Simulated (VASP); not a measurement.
# ZrIn3 (I4/mmm) in VASP: a series of runs

One crystal, ZrIn3, is run at these levels: PBE; tasks: single point.

All numbers are computed with VASP 6.6.1; they aren't measurements. Logs are shortened: lines on timing, memory, paths and dates and some standing lists are left out, and cuts for length are marked.

### 1 The structure

It takes space group I4/mmm (No. 139, tetragonal). Conventional cell: a = 4.263 Å, b = 4.263 Å, c = 9.870 Å, α = 90.00°, β = 90.00°, γ = 90.00°. In (site symmetry 4/mmm) is surrounded by 4 Zr at 3.01 Å and 8 In at 3.26 Å. In (site symmetry -4m2) is surrounded by 8 In at 3.01 to 3.26 Å and 4 Zr at 3.26 Å. Zr (site symmetry 4/mmm) has 12 In at 3.01 to 3.26 Å as nearest neighbours.

The cell comes from a database or a generator and needn't be the stable form of this composition.

### 2 Single point, PBE

The input, INCAR:

```
ADDGRID = False
ALGO = Normal
EDIFF = 1E-6
ENCUT = 400
GGA = PE
ISIF = 2
ISMEAR = -1
LASPH = True
LCHARG = False
LREAL = False
LWAVE = False
NELM = 100
PREC = Accurate
SIGMA = 0.2
```

The input, KPOINTS:

```
k-points
0
Gamma
  11 11 11
```

The input, POSCAR:

```
ZrIn3
1.0
   -2.1315156524      2.1315156524      4.9351089077
    2.1315156524     -2.1315156524      4.9351089077
    2.1315156524      2.1315156524     -4.9351089077
In Zr
3 1
Direct
    0.5000000000      0.5000000000      0.0000000000
    0.7500000000      0.2500000000      0.5000000000
    0.2500000000      0.7500000000      0.5000000000
    0.0000000000      0.0000000000      0.0000000000
```

Potentials or basis: VASP PAW PBE potentials, release 64 (In, Zr_sv).

Command:

```bash
cat potpaw_PBE.64/In/POTCAR potpaw_PBE.64/Zr_sv/POTCAR > POTCAR
mpirun -np 1 vasp_std > vasp.out
```

OUTCAR:

```text
EDIFF = 1E-6
   ENCUT = 400
   GGA = PE
   ISIF = 2
   ISMEAR = -1
   LASPH = True
   LREAL = False
   NELM = 100
   PREC = Accurate

 Found    126 irreducible k-points:

 Following reciprocal coordinates:
            Coordinates               Weight
  0.000000  0.000000  0.000000      1.000000
  0.090909  0.000000 -0.000000      8.000000
  0.181818  0.000000  0.000000      8.000000
  0.272727  0.000000 -0.000000      8.000000
  0.363636 -0.000000  0.000000      8.000000
  0.454545 -0.000000  0.000000      8.000000
   k-points           NKPTS =    126   k-points in BZ     NKDIM =    126   number of bands    NBANDS=     14
   number of dos      NEDOS =    301   number of ions     NIONS =      4
   total plane-waves  NPLWV =  64000
   dimension x,y,z NGX =    40 NGY =   40 NGZ =   40
   dimension x,y,z NGXF=    80 NGYF=   80 NGZF=   80
   ions per type =               3   1
   NGX,Y,Z   is equivalent  to a cutoff of  11.50, 11.50, 11.50 a.u.
   NGXF,Y,Z  is equivalent  to a cutoff of  23.00, 23.00, 23.00 a.u.
 SYSTEM =  unknown system
   PREC   = accura    normal or accurate (medium, high low for compatibility)
   ISTART =      0    job   : 0-new  1-cont  2-samecut
   ICHARG =      2    charge: 1-file 2-atom 10-const
   ISPIN  =      1    spin polarized calculation?
   LNONCOLLINEAR =      F non collinear calculations
   LSORBIT =      F    spin-orbit coupling
   LASPH  =      T    aspherical Exc in radial PAW
   ENCUT  =  400.0 eV  29.40 Ry    5.42 a.u.   9.43  9.43  9.43*2*pi/ulx,y,z
   NELM   =    100;   NELMIN=  2; NELMDL= -5     # of ELM steps
   EDIFF  = 0.1E-05   stopping-criterion for ELM
   LREAL  =      F    real-space projection
   EDIFFG = 0.1E-04   stopping-criterion for IOM
   NSW    =      0    number of steps for IOM
   IBRION =     -1    ionic relax: 0-MD 1-quasi-New 2-CG
   NFREE  =      0    steps in history (QN), initial steepest desc. (CG)
   ISIF   =      2    stress and relaxation
   ISYM   =      2    0-nonsym 1-usesym 2-fastsym
   POTIM  = 0.5000    time-step for ionic-motion
   TEBEG  =    0.0;   TEEND  =   0.0 temperature during run
   PSTRESS=    0.0 pullay stress
   NELECT =      21.0000    total number of electrons
   NUPDOWN=      -1.0000    fix difference up-down
   EMIN   =  10.00;   EMAX   =-10.00  energy-range for DOS
   EFERMI =   0.00;   METHOD = LEGACY
   ISMEAR =    -1;   SIGMA  =   0.20  broadening in eV -4-tet -1-fermi 0-gaus
   EFERMI_NEDOS =   21; number of points for ismear=-14 and -15
   IALGO  =     38    algorithm
   IMIX   =      4    mixing-type and parameters
     AMIX     =   0.40;   BMIX     =  1.00
     AMIX_MAG =   1.60;   BMIX_MAG =  1.00
  volume/ion in A,a.u.               =      22.42       151.31
  Fermi-wavevector in a.u.,A,eV,Ry     =   1.009028  1.906787 13.852609  1.018138
  Thomas-Fermi vector in A             =   2.141931
   LORBIT       =      0    0 simple, 1 ext, 2 COOP (PROOUT), +10 PAW based schemes
   GGA     = PE    functional components
   LHFCALC =     F    Hartree Fock is set to
   AEXX    =    0.0000 exact exchange contribution
   IVDW    =     0    specifies the selected vdW correction
   LEPSILON=     F    determine dielectric tensor
   LRPA    =     F    only Hartree local field effects (RPA)
 non-spin polarized calculation
  energy-cutoff  :      400.00
  volume of cell :       89.69
 maximum number of plane-waves:      1644
 NGX is ok and might be reduce to    40
   NGX = 19   NGY = 19   NGZ = 19

 number of electron      21.0000000 magnetization

 Free energy of the ion-electron system (eV)
  ---------------------------------------------------
  ext. energy  EPLUGINS =         0.00000000
  ---------------------------------------------------
  free energy    TOTEN  =       -17.16230422 eV

  energy without entropy =      -16.94858037  energy(sigma->0) =      -17.05544229

 E-fermi :   7.0628     XC(G=0): -10.6521

 val. band max:        7.0404289056   @ k =  -0.3636  -0.4545   0.3636
 cond. band min:       7.0848620761   @ k =  -0.3636   0.3636   0.3636
 fundamental gap:      0.0444331706
 Fermi energy:         7.0627734734

 k-point     1 :       0.0000    0.0000    0.0000
  band No.  band energies     occupation
      1     -42.0268      2.00000
      2     -20.0983      2.00000
      3     -20.0983      2.00000
      4     -20.0293      2.00000
      5      -2.6220      2.00000
      6       3.3322      2.00000
      7       4.4389      2.00000
      8       5.8260      1.99588
      9       5.8260      1.99588
     10       5.8794      1.99463
     11       7.0901      0.93176
     12       8.4397      0.00204
     13       8.9692      0.00014
     14       8.9692      0.00014

 k-point     2 :       0.0909    0.0000   -0.0000
  band No.  band energies     occupation
      1     -42.0268      2.00000
      2     -20.1008      2.00000
      3     -20.0969      2.00000
      4     -20.0290      2.00000
      5      -2.5298      2.00000
      6       3.1981      2.00000
      7       4.5398      1.99999
      8       5.2719      1.99974
      9       5.8117      1.99617
     10       5.8970      1.99413
     11       7.7279      0.06941
     12       7.8479      0.03870
     13       8.6752      0.00063
     14       9.6336      0.00001

 k-point     3 :       0.1818    0.0000    0.0000
  band No.  band energies     occupation
      1     -42.0266      2.00000
      2     -20.1074      2.00000
      3     -20.0931      2.00000
      4     -20.0282      2.00000
      5      -2.2554      2.00000
      6       2.8991      2.00000
      7       4.0592      2.00000
      8       5.0751      1.99990
      9       5.7062      1.99774
     10       6.0793      1.98547
     11       7.2212      0.62351
     12       8.1230      0.00992
     13       8.8406      0.00028
     14       9.4928      0.00001

 k-point     4 :       0.2727    0.0000   -0.0000
  band No.  band energies     occupation
      1     -42.0264      2.00000
      2     -20.1161      2.00000
      3     -20.0882      2.00000
      4     -20.0273      2.00000
      5      -1.8047      2.00000
      6       2.3358      2.00000
      7       3.4629      2.00000
      8       4.7398      1.99998
      9       6.0108      1.98966
     10       6.1841      1.97558
     11       6.9448      1.28669
     12       8.1268      0.00974
     13       9.1386      0.00006
     14       9.7013      0.00000

 k-point     5 :       0.3636   -0.0000    0.0000
  band No.  band energies     occupation
      1     -42.0262      2.00000
      2     -20.1241      2.00000
      3     -20.0837      2.00000
      4     -20.0264      2.00000
      5      -1.1894      2.00000
      6       1.4402      2.00000
      7       3.3175      2.00000
      8       4.2073      2.00000
      9       6.0098      1.98971
     10       6.4110      1.92597
     11       7.1832      0.70764
     12       8.3844      0.00270
     13       9.2805      0.00003
     14       9.9345      0.00000

 k-point     6 :       0.4545   -0.0000    0.0000
  band No.  band energies     occupation
      1     -42.0261      2.00000
      2     -20.1289      2.00000
      3     -20.0810      2.00000
      4     -20.0259      2.00000
      5      -0.4359      2.00000
      6       0.4951      2.00000
      7       3.4376      2.00000
      8       3.7517      2.00000
      9       5.8611      1.99510
     10       6.6273      1.79639
     11       7.4906      0.21074
     12       8.6915      0.00058
     13       9.5156      0.00001
     14       9.6707      0.00000

 [... further k-points ...]

------------------------ aborting loop because EDIFF is reached ----------------------------------------

  FORCE on cell =-STRESS in cart. coord.  units (eV):
  Direction    XX          YY          ZZ          XY          YZ          ZX
  --------------------------------------------------------------------------------------
  -------------------------------------------------------------------------------------
  Total        1.3450580      1.3450580      0.9771243      0.0000000     -0.0000000      0.0000000
  in kB       24.0280109     24.0280109     17.4552715      0.0000000     -0.0000000      0.0000000
  external PRESSURE =      21.8370978 kB  Pullay stress =       0.0000000 kB

 VOLUME and BASIS-vectors are now :
 -----------------------------------------------------------------------------
  energy-cutoff  :      400.00
  volume of cell :       89.69
      direct lattice vectors                 reciprocal lattice vectors
    -2.131515652  2.131515652  4.935108908     0.000000000  0.234574867  0.101314887
     2.131515652 -2.131515652  4.935108908     0.234574867  0.000000000  0.101314887
     2.131515652  2.131515652 -4.935108908     0.234574867  0.234574867  0.000000000

 POSITION                                       TOTAL-FORCE (eV/Angst)
 -----------------------------------------------------------------------------------
      0.00000      0.00000      4.93511        -0.000000      0.000000      0.000000
      0.00000      2.13152      2.46755         0.000000      0.000000      0.000000
      2.13152      0.00000      2.46755         0.000000     -0.000000     -0.000000
      0.00000      0.00000      0.00000        -0.000000      0.000000      0.000000
 -----------------------------------------------------------------------------------
    total drift:                               -0.000000     -0.000000      0.000000

  FREE ENERGIE OF THE ION-ELECTRON SYSTEM (eV)
  ---------------------------------------------------
  free  energy   TOTEN  =       -17.1623042221 eV

  energy  without entropy=      -16.9485803658  energy(sigma->0) =      -17.05544229
```

Wall time 64 s (1 thread of Intel Xeon 6975P-C (Granite Rapids), shared host); peak memory 0.32 GiB.

These settings aren't checked as converged: the numbers below hold their error.

Results:

| Property | Result |
| --- | --- |
| Free energy | -17.1623 eV |
| Pressure | 2.2 GPa |
| Band gap on the k mesh | none (metal or under the smearing width) |

### 3 Single point, PBE

Changes to INCAR since step 2:

```diff
@@ -3,6 +3,6 @@
 EDIFF = 1E-6
-ENCUT = 400
+ENCUT = 500
 GGA = PE
 ISIF = 2
-ISMEAR = -1
+ISMEAR = 1
 LASPH = True
```

The input, KPOINTS:

```
k-points
0
Gamma
  10 10 10
```

POSCAR is that of step 2.

Potentials or basis: VASP PAW PBE potentials, release 64 (In, Zr_sv).

Command:

```bash
cat potpaw_PBE.64/In/POTCAR potpaw_PBE.64/Zr_sv/POTCAR > POTCAR
mpirun -np 1 vasp_std > vasp.out
```

OUTCAR:

```text
EDIFF = 1E-6
   ENCUT = 500
   GGA = PE
   ISIF = 2
   ISMEAR = 1
   LASPH = True
   LREAL = False
   NELM = 100
   PREC = Accurate

 Found    102 irreducible k-points:

 Following reciprocal coordinates:
            Coordinates               Weight
  0.000000  0.000000  0.000000      1.000000
  0.100000  0.000000 -0.000000      8.000000
  0.200000  0.000000 -0.000000      8.000000
  0.300000 -0.000000  0.000000      8.000000
  0.400000 -0.000000  0.000000      8.000000
  0.500000  0.000000  0.000000      4.000000
   k-points           NKPTS =    102   k-points in BZ     NKDIM =    102   number of bands    NBANDS=     14
   number of dos      NEDOS =    301   number of ions     NIONS =      4
   total plane-waves  NPLWV =  74088
   dimension x,y,z NGX =    42 NGY =   42 NGZ =   42
   dimension x,y,z NGXF=    84 NGYF=   84 NGZF=   84
   ions per type =               3   1
   NGX,Y,Z   is equivalent  to a cutoff of  12.07, 12.07, 12.07 a.u.
   NGXF,Y,Z  is equivalent  to a cutoff of  24.15, 24.15, 24.15 a.u.
 SYSTEM =  unknown system
   PREC   = accura    normal or accurate (medium, high low for compatibility)
   ISTART =      0    job   : 0-new  1-cont  2-samecut
   ICHARG =      2    charge: 1-file 2-atom 10-const
   ISPIN  =      1    spin polarized calculation?
   LNONCOLLINEAR =      F non collinear calculations
   LSORBIT =      F    spin-orbit coupling
   LASPH  =      T    aspherical Exc in radial PAW
   ENCUT  =  500.0 eV  36.75 Ry    6.06 a.u.  10.54 10.54 10.54*2*pi/ulx,y,z
   NELM   =    100;   NELMIN=  2; NELMDL= -5     # of ELM steps
   EDIFF  = 0.1E-05   stopping-criterion for ELM
   LREAL  =      F    real-space projection
   EDIFFG = 0.1E-04   stopping-criterion for IOM
   NSW    =      0    number of steps for IOM
   IBRION =     -1    ionic relax: 0-MD 1-quasi-New 2-CG
   NFREE  =      0    steps in history (QN), initial steepest desc. (CG)
   ISIF   =      2    stress and relaxation
   ISYM   =      2    0-nonsym 1-usesym 2-fastsym
   POTIM  = 0.5000    time-step for ionic-motion
   TEBEG  =    0.0;   TEEND  =   0.0 temperature during run
   PSTRESS=    0.0 pullay stress
   NELECT =      21.0000    total number of electrons
   NUPDOWN=      -1.0000    fix difference up-down
   EMIN   =  10.00;   EMAX   =-10.00  energy-range for DOS
   EFERMI =   0.00;   METHOD = LEGACY
[... 23 lines left out ...]
 number of electron      21.0000000 magnetization

 Free energy of the ion-electron system (eV)
  ---------------------------------------------------
  ext. energy  EPLUGINS =         0.00000000
  ---------------------------------------------------
  free energy    TOTEN  =       -17.05967170 eV

  energy without entropy =      -17.06100071  energy(sigma->0) =      -17.06011470

 E-fermi :   6.9904     XC(G=0): -10.6531

 val. band max:        6.9715157032   @ k =  -0.3000   0.5000   0.1000
 cond. band min:       7.0293167377   @ k =  -0.3000   0.5000   0.3000
 fundamental gap:      0.0578010345
 Fermi energy:         6.9904396314

 k-point     1 :       0.0000    0.0000    0.0000
  band No.  band energies     occupation
      1     -42.0558      2.00000
      2     -20.1258      2.00000
      3     -20.1258      2.00000
      4     -20.0518      2.00000
      5      -2.6213      2.00000
      6       3.3296      2.00000
      7       4.4386      2.00000
      8       5.8240      2.00000
      9       5.8240      2.00000
     10       5.8694      2.00000
     11       7.0920      0.25149
     12       8.4221     -0.00000
     13       8.9655     -0.00000
     14       8.9655     -0.00000
[... 71 lines left out ...]
      1     -42.0551      2.00000
      2     -20.1570      2.00000
      3     -20.1083      2.00000
      4     -20.0484      2.00000
      5      -0.1215      2.00000
      6       0.1568      2.00000
      7       3.5410      2.00000
      8       3.6021      2.00000
      9       5.8316      2.00000
     10       6.6461      2.03524
     11       7.5330     -0.00085
     12       8.7371     -0.00000
     13       9.5041     -0.00000
     14       9.6267     -0.00000

 [... further k-points ...]

------------------------ aborting loop because EDIFF is reached ----------------------------------------

  FORCE on cell =-STRESS in cart. coord.  units (eV):
  Direction    XX          YY          ZZ          XY          YZ          ZX
  --------------------------------------------------------------------------------------
  -------------------------------------------------------------------------------------
  Total        1.0810396      1.0810396      1.1346305      0.0000000      0.0000000      0.0000000
  in kB       19.3116070     19.3116070     20.2689504      0.0000000      0.0000000      0.0000000
  external PRESSURE =      19.6307215 kB  Pullay stress =       0.0000000 kB

 VOLUME and BASIS-vectors are now :
 -----------------------------------------------------------------------------
  energy-cutoff  :      500.00
  volume of cell :       89.69
      direct lattice vectors                 reciprocal lattice vectors
    -2.131515652  2.131515652  4.935108908     0.000000000  0.234574867  0.101314887
     2.131515652 -2.131515652  4.935108908     0.234574867  0.000000000  0.101314887
     2.131515652  2.131515652 -4.935108908     0.234574867  0.234574867  0.000000000

 POSITION                                       TOTAL-FORCE (eV/Angst)
 -----------------------------------------------------------------------------------
      0.00000      0.00000      4.93511        -0.000000     -0.000000      0.000000
      0.00000      2.13152      2.46755         0.000000     -0.000000     -0.000000
      2.13152      0.00000      2.46755        -0.000000      0.000000      0.000000
      0.00000      0.00000      0.00000        -0.000000     -0.000000      0.000000
 -----------------------------------------------------------------------------------
    total drift:                               -0.000000     -0.000000     -0.000000

  FREE ENERGIE OF THE ION-ELECTRON SYSTEM (eV)
  ---------------------------------------------------
  free  energy   TOTEN  =       -17.0596716983 eV

  energy  without entropy=      -17.0610007096  energy(sigma->0) =      -17.06011470
```

Run time: 74 s. Hardware: 1 thread of Intel Xeon 6975P-C (Granite Rapids), shared host; peak memory 0.35 GiB.

These settings aren't checked as converged: the numbers below hold their error.

What came out:

```yaml
Free_energy: -17.0597 eV
Pressure: 2.0 GPa
Band_gap_on_the_k_mesh: none (metal or under the smearing width)
```

[end of part 1 of 2]
